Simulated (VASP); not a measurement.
# TiPd (Pm-3m) in VASP: single point with r2SCAN

Aim: the single point of TiPd with r2SCAN.

Program: VASP 6.6.1. These are calculated values, not measurements. Logs are shortened: lines on timing, memory, paths and dates and some standing lists are left out, and cuts for length are marked.

### 1 The crystal as given

Symmetry: Pm-3m, No. 221, cubic system. The conventional cell has a = 3.180 Å, b = 3.180 Å, c = 3.180 Å, α = 90.00°, β = 90.00°, γ = 90.00°. Ti (site symmetry m-3m) is surrounded by 8 Pd at 2.75 Å. Pd (site symmetry m-3m) has 8 Ti at 2.75 Å as nearest neighbours.

### 2 Single point, r2SCAN

The input, POSCAR:

```
TiPd
1.0
    3.1800000000      0.0000000000      0.0000000000
    0.0000000000      3.1800000000      0.0000000000
    0.0000000000      0.0000000000      3.1800000000
Ti Pd
1 1
Direct
    0.5000000000      0.5000000000      0.5000000000
    0.0000000000      0.0000000000      0.0000000000
```

The input, INCAR.step1:

```
  ALGO = Normal
  EDIFF = 1E-4
  ENCUT = 520
  GGA = PE
  ISMEAR = 0
  LASPH = True
  LCHARG = False
  LREAL = False
  LWAVE = True
  NBANDS = 18
  NELM = 60
  PREC = Accurate
  SIGMA = 0.15
```

The input, INCAR.step2:

```
  ALGO = Normal
  EDIFF = 1E-7
  ENCUT = 520
  ISIF = 2
  ISMEAR = 0
  ISTART = 1
  LASPH = True
  LCHARG = False
  LMIXTAU = True
  LREAL = False
  LWAVE = False
  METAGGA = R2SCAN
  NBANDS = 18
  NELM = 60
  PREC = Accurate
  SIGMA = 0.15
```

The input, KPOINTS:

```
k-points
0
Gamma
  16 16 16
```

Potentials or basis: VASP PAW PBE potentials, release 64 (Ti_sv, Pd).

Launch:

```console
$ cat potpaw_PBE.64/Ti_sv/POTCAR potpaw_PBE.64/Pd/POTCAR > POTCAR
$ cp INCAR.step1 INCAR
$ mpirun -np 1 vasp_std > vasp.out
$ cp INCAR.step2 INCAR
$ mpirun -np 1 vasp_std > vasp.out
```

OUTCAR:

```text
EDIFF = 1E-7
   ENCUT = 520
   ISIF = 2
   ISMEAR = 0
   ISTART = 1
   LASPH = True
   LREAL = False
   METAGGA = R2SCAN
   NELM = 60
   PREC = Accurate

 ion  position               nearest neighbor table
   1  0.500  0.500  0.500-   2 2.75   2 2.75   2 2.75   2 2.75   2 2.75   2 2.75   2 2.75   2 2.75

   2  0.000  0.000  0.000-   1 2.75   1 2.75   1 2.75   1 2.75   1 2.75   1 2.75   1 2.75   1 2.75

  LATTYP: Found a simple cubic cell.
 ALAT       =     3.1800000000

  Lattice vectors:

 A1 = (   3.1800000000,   0.0000000000,   0.0000000000)
 A2 = (   0.0000000000,   3.1800000000,   0.0000000000)
 A3 = (   0.0000000000,   0.0000000000,   3.1800000000)

Analysis of symmetry for initial positions (statically):
=====================================================================
 Subroutine PRICEL returns:
 Original cell was already a primitive cell.

 Routine SETGRP: Setting up the symmetry group for a
 simple cubic supercell.

 Subroutine GETGRP returns: Found 48 space group operations
 (whereof 48 operations were pure point group operations)
 out of a pool of 48 trial point group operations.

The static configuration has the point symmetry O_h .

Analysis of symmetry for dynamics (positions and initial velocities):
=====================================================================
 Subroutine PRICEL returns:
 Original cell was already a primitive cell.

 Routine SETGRP: Setting up the symmetry group for a
 simple cubic supercell.

 Subroutine GETGRP returns: Found 48 space group operations
 (whereof 48 operations were pure point group operations)
 out of a pool of 48 trial point group operations.

The dynamic configuration has the point symmetry O_h .

 Subroutine INISYM returns: Found 48 space group operations
 (whereof 48 operations are pure point group operations),
 and found     1 'primitive' translations

----------------------------------------------------------------------------------------

                                     Primitive cell

  volume of cell :      32.1574

  direct lattice vectors                    reciprocal lattice vectors
     3.180000000  0.000000000  0.000000000     0.314465409  0.000000000  0.000000000
     0.000000000  3.180000000  0.000000000     0.000000000  0.314465409  0.000000000
     0.000000000  0.000000000  3.180000000     0.000000000  0.000000000  0.314465409

  length of vectors
     3.180000000  3.180000000  3.180000000     0.314465409  0.314465409  0.314465409

  position of ions in fractional coordinates (direct lattice)
     0.500000000  0.500000000  0.500000000
     0.000000000  0.000000000  0.000000000

  ion indices of the primitive-cell ions
   primitive index   ion index
                 1           1
                 2           2

----------------------------------------------------------------------------------------

 KPOINTS: k-points

Automatic generation of k-mesh.
 Grid dimensions read from file:
 generate k-points for:   16   16   16

 Generating k-lattice:

  Cartesian coordinates                     Fractional coordinates (reciprocal lattice)
     0.019654088  0.000000000  0.000000000     0.062500000  0.000000000  0.000000000
     0.000000000  0.019654088  0.000000000     0.000000000  0.062500000  0.000000000
     0.000000000  0.000000000  0.019654088     0.000000000  0.000000000  0.062500000

  Length of vectors
     0.019654088  0.019654088  0.019654088

  Shift w.r.t. Gamma in fractional coordinates (k-lattice)
     0.000000000  0.000000000  0.000000000

 Subroutine IBZKPT returns following result:
 ===========================================

 Found    165 irreducible k-points:

 Following reciprocal coordinates:
            Coordinates               Weight
  0.000000  0.000000  0.000000      1.000000
  0.062500  0.000000  0.000000      6.000000
  0.125000  0.000000  0.000000      6.000000
  0.187500  0.000000  0.000000      6.000000
  0.250000  0.000000  0.000000      6.000000
  0.312500  0.000000  0.000000      6.000000
[... 16 lines left out ...]
  0.437500  0.125000  0.000000     24.000000
  0.500000  0.125000  0.000000     12.000000
 [... further k-points ...]
   k-points           NKPTS =    165   k-points in BZ     NKDIM =    165   number of bands    NBANDS=     18
   number of dos      NEDOS =    301   number of ions     NIONS =      2
   total plane-waves  NPLWV =  13824
   dimension x,y,z NGX =    24 NGY =   24 NGZ =   24
   dimension x,y,z NGXF=    48 NGYF=   48 NGZF=   48
   ions per type =               1   1
   NGX,Y,Z   is equivalent  to a cutoff of  12.55, 12.55, 12.55 a.u.
   NGXF,Y,Z  is equivalent  to a cutoff of  25.09, 25.09, 25.09 a.u.
 SYSTEM =  unknown system
   PREC   = accura    normal or accurate (medium, high low for compatibility)
   ISTART =      1    job   : 0-new  1-cont  2-samecut
   ICHARG =      0    charge: 1-file 2-atom 10-const
   ISPIN  =      1    spin polarized calculation?
   LNONCOLLINEAR =      F non collinear calculations
   LSORBIT =      F    spin-orbit coupling
   LASPH  =      T    aspherical Exc in radial PAW
   ENCUT  =  520.0 eV  38.22 Ry    6.18 a.u.   5.91  5.91  5.91*2*pi/ulx,y,z
   NELM   =     60;   NELMIN=  2; NELMDL=  0     # of ELM steps
   EDIFF  = 0.1E-06   stopping-criterion for ELM
   LREAL  =      F    real-space projection
   EDIFFG = 0.1E-05   stopping-criterion for IOM
   NSW    =      0    number of steps for IOM
   IBRION =     -1    ionic relax: 0-MD 1-quasi-New 2-CG
   NFREE  =      0    steps in history (QN), initial steepest desc. (CG)
   ISIF   =      2    stress and relaxation
   ISYM   =      2    0-nonsym 1-usesym 2-fastsym
   POTIM  = 0.5000    time-step for ionic-motion
   TEBEG  =    0.0;   TEEND  =   0.0 temperature during run
   PSTRESS=    0.0 pullay stress
   NELECT =      22.0000    total number of electrons
   NUPDOWN=      -1.0000    fix difference up-down
   EMIN   =  10.00;   EMAX   =-10.00  energy-range for DOS
   EFERMI =   0.00;   METHOD = LEGACY
   ISMEAR =     0;   SIGMA  =   0.15  broadening in eV -4-tet -1-fermi 0-gaus
   EFERMI_NEDOS =   21; number of points for ismear=-14 and -15
   IALGO  =     38    algorithm
   IMIX   =      4    mixing-type and parameters
     AMIX     =   0.40;   BMIX     =  1.00
     AMIX_MAG =   1.60;   BMIX_MAG =  1.00
  volume/ion in A,a.u.               =      16.08       108.50
  Fermi-wavevector in a.u.,A,eV,Ry     =   1.442520  2.725968 28.311885  2.080865
  Thomas-Fermi vector in A             =   2.561031
   LORBIT       =      0    0 simple, 1 ext, 2 COOP (PROOUT), +10 PAW based schemes
   METAGGA = R2SCAN    functional components
   LHFCALC =     F    Hartree Fock is set to
   AEXX    =    0.0000 exact exchange contribution
   IVDW    =     0    specifies the selected vdW correction
   LEPSILON=     F    determine dielectric tensor
   LRPA    =     F    only Hartree local field effects (RPA)
 non-spin polarized calculation
 Gauss-broadening in eV      SIGMA  =   0.15
  energy-cutoff  :      520.00
  volume of cell :       32.16
 maximum number of plane-waves:       912
 NGX is ok and might be reduce to    24
   NGX = 11   NGY = 11   NGZ = 11

 number of electron      21.9999991 magnetization

 Free energy of the ion-electron system (eV)
  ---------------------------------------------------
  ext. energy  EPLUGINS =         0.00000000
  ---------------------------------------------------
  free energy    TOTEN  =       -36.85310104 eV

  energy without entropy =      -36.82045834  energy(sigma->0) =      -36.83677969

 E-fermi :   9.6552     XC(G=0): -13.3088

 val. band max:        9.6546690096   @ k =   0.3125   0.3125   0.3125
 cond. band min:       9.6648739094   @ k =   0.3750   0.3750   0.1875
 fundamental gap:      0.0102048998
 Fermi energy:         9.6551902540

 k-point     1 :       0.0000    0.0000    0.0000
  band No.  band energies     occupation
      1     -50.3794      2.00000
      2     -25.4827      2.00000
      3     -25.4827      2.00000
      4     -25.4827      2.00000
      5       1.9393      2.00000
      6       4.2749      2.00000
[... 10 lines left out ...]
     17      17.9391      0.00000
     18      17.9391      0.00000

 k-point     2 :       0.0625    0.0000    0.0000
  band No.  band energies     occupation
      1     -50.3788      2.00000
      2     -25.4890      2.00000
      3     -25.4823      2.00000
      4     -25.4823      2.00000
      5       2.0129      2.00000
      6       4.3022      2.00000
[... 10 lines left out ...]
     17      18.1287      0.00000
     18      18.1287      0.00000

 k-point     3 :       0.1250    0.0000    0.0000
  band No.  band energies     occupation
      1     -50.3772      2.00000
      2     -25.5068      2.00000
      3     -25.4813      2.00000
      4     -25.4813      2.00000
      5       2.2297      2.00000
      6       4.3821      2.00000
[... 10 lines left out ...]
     17      18.6590      0.00000
     18      18.6590      0.00000

 k-point     4 :       0.1875    0.0000    0.0000
  band No.  band energies     occupation
      1     -50.3748      2.00000
      2     -25.5335      2.00000
      3     -25.4798      2.00000
      4     -25.4798      2.00000
      5       2.5769      2.00000
      6       4.5085      2.00000
[... 10 lines left out ...]
     17      19.4487      0.00000
     18      19.4487      0.00000

 k-point     5 :       0.2500    0.0000    0.0000
  band No.  band energies     occupation
      1     -50.3719      2.00000
      2     -25.5647      2.00000
      3     -25.4780      2.00000
      4     -25.4780      2.00000
      5       3.0290      2.00000
      6       4.6698      2.00000
[... 10 lines left out ...]
     17      20.4216      0.00000
     18      20.4216      0.00000

 k-point     6 :       0.3125    0.0000    0.0000
  band No.  band energies     occupation
      1     -50.3690      2.00000
      2     -25.5959      2.00000
      3     -25.4762      2.00000
      4     -25.4762      2.00000
      5       3.5384      2.00000
      6       4.8478      2.00000
[... 10 lines left out ...]
     17      21.5198      0.00000
     18      21.5198      0.00000

 k-point     7 :       0.3750    0.0000    0.0000
  band No.  band energies     occupation
      1     -50.3666      2.00000
      2     -25.6222      2.00000
      3     -25.4747      2.00000
      4     -25.4747      2.00000
      5       4.0208      2.00000
      6       5.0156      2.00000
[... 10 lines left out ...]
     17      22.6954      0.00000
     18      22.6954      0.00000

 k-point     8 :       0.4375    0.0000    0.0000
  band No.  band energies     occupation
      1     -50.3649      2.00000
      2     -25.6397      2.00000
      3     -25.4737      2.00000
      4     -25.4737      2.00000
      5       4.3614      2.00000
      6       5.1392      2.00000
[... 10 lines left out ...]
     17      23.8820      0.00000
     18      23.8820      0.00000
[... 229 lines left out ...]
     17      18.1211      0.00000
     18      19.9305      0.00000

 k-point    20 :       0.2500    0.1250    0.0000
  band No.  band energies     occupation
      1     -50.3699      2.00000
      2     -25.5622      2.00000
      3     -25.5007      2.00000
      4     -25.4761      2.00000
      5       3.2587      2.00000
      6       4.7618      2.00000
[... 10 lines left out ...]
     17      18.9112      0.00000
     18      20.8016      0.00000

 k-point    21 :       0.3125    0.1250    0.0000
  band No.  band energies     occupation
      1     -50.3670      2.00000
      2     -25.5928      2.00000
      3     -25.4985      2.00000
      4     -25.4742      2.00000
      5       3.7242      2.00000
      6       4.9178      2.00000
[... 10 lines left out ...]
     17      19.7796      0.00000
     18      21.8146      0.00000

 k-point    22 :       0.3750    0.1250    0.0000
  band No.  band energies     occupation
      1     -50.3646      2.00000
      2     -25.6187      2.00000
      3     -25.4966      2.00000
      4     -25.4725      2.00000
      5       4.1582      2.00000
      6       5.0690      2.00000
[... 10 lines left out ...]
     17      20.6639      0.00000
     18      22.9233      0.00000

 k-point    23 :       0.4375    0.1250    0.0000
  band No.  band energies     occupation
      1     -50.3630      2.00000
      2     -25.6359      2.00000
      3     -25.4953      2.00000
      4     -25.4713      2.00000
      5       4.4727      2.00000
      6       5.1999      2.00000
[... 10 lines left out ...]
     17      21.5092      0.00000
     18      23.4893      0.00000

 k-point    24 :       0.5000    0.1250    0.0000
  band No.  band energies     occupation
      1     -50.3625      2.00000
      2     -25.6419      2.00000
      3     -25.4948      2.00000
      4     -25.4709      2.00000
      5       4.5899      2.00000
      6       5.3011      2.00000
[... 10 lines left out ...]
     17      22.0486      0.00000
     18      22.9646      0.00000

 [... further k-points ...]
[... 5 lines left out ...]
  --------------------------------------------------------------------------------------
  -------------------------------------------------------------------------------------
  Total       -0.6214052     -0.6214052     -0.6214052     -0.0000000      0.0000000     -0.0000000
  in kB      -30.9602247    -30.9602247    -30.9602247     -0.0000000      0.0000000     -0.0000000
  external PRESSURE =     -30.9602247 kB  Pullay stress =       0.0000000 kB

 VOLUME and BASIS-vectors are now :
 -----------------------------------------------------------------------------
  energy-cutoff  :      520.00
  volume of cell :       32.16
      direct lattice vectors                 reciprocal lattice vectors
     3.180000000  0.000000000  0.000000000     0.314465409  0.000000000  0.000000000
     0.000000000  3.180000000  0.000000000     0.000000000  0.314465409  0.000000000
     0.000000000  0.000000000  3.180000000     0.000000000  0.000000000  0.314465409

 POSITION                                       TOTAL-FORCE (eV/Angst)
 -----------------------------------------------------------------------------------
      1.59000      1.59000      1.59000         0.000000      0.000000      0.000000
      0.00000      0.00000      0.00000         0.000000      0.000000      0.000000
 -----------------------------------------------------------------------------------
    total drift:                                0.000000      0.000000     -0.000000

  FREE ENERGIE OF THE ION-ELECTRON SYSTEM (eV)
  ---------------------------------------------------
  free  energy   TOTEN  =       -36.8531010407 eV

  energy  without entropy=      -36.8204583426  energy(sigma->0) =      -36.83677969
```

It took 5 min on 1 thread of AMD EPYC 7R43 (Zen 3), shared host; peak memory 0.19 GiB.

Results:

| Item | Value |
| --- | --- |
| Free energy | -36.8531 eV |
| Pressure | -3.1 GPa |
| Band gap on the k mesh | none (metal or under the smearing width) |

Caveat: the PAW data sets were made with another functional, which shifts forces and pressure a little.
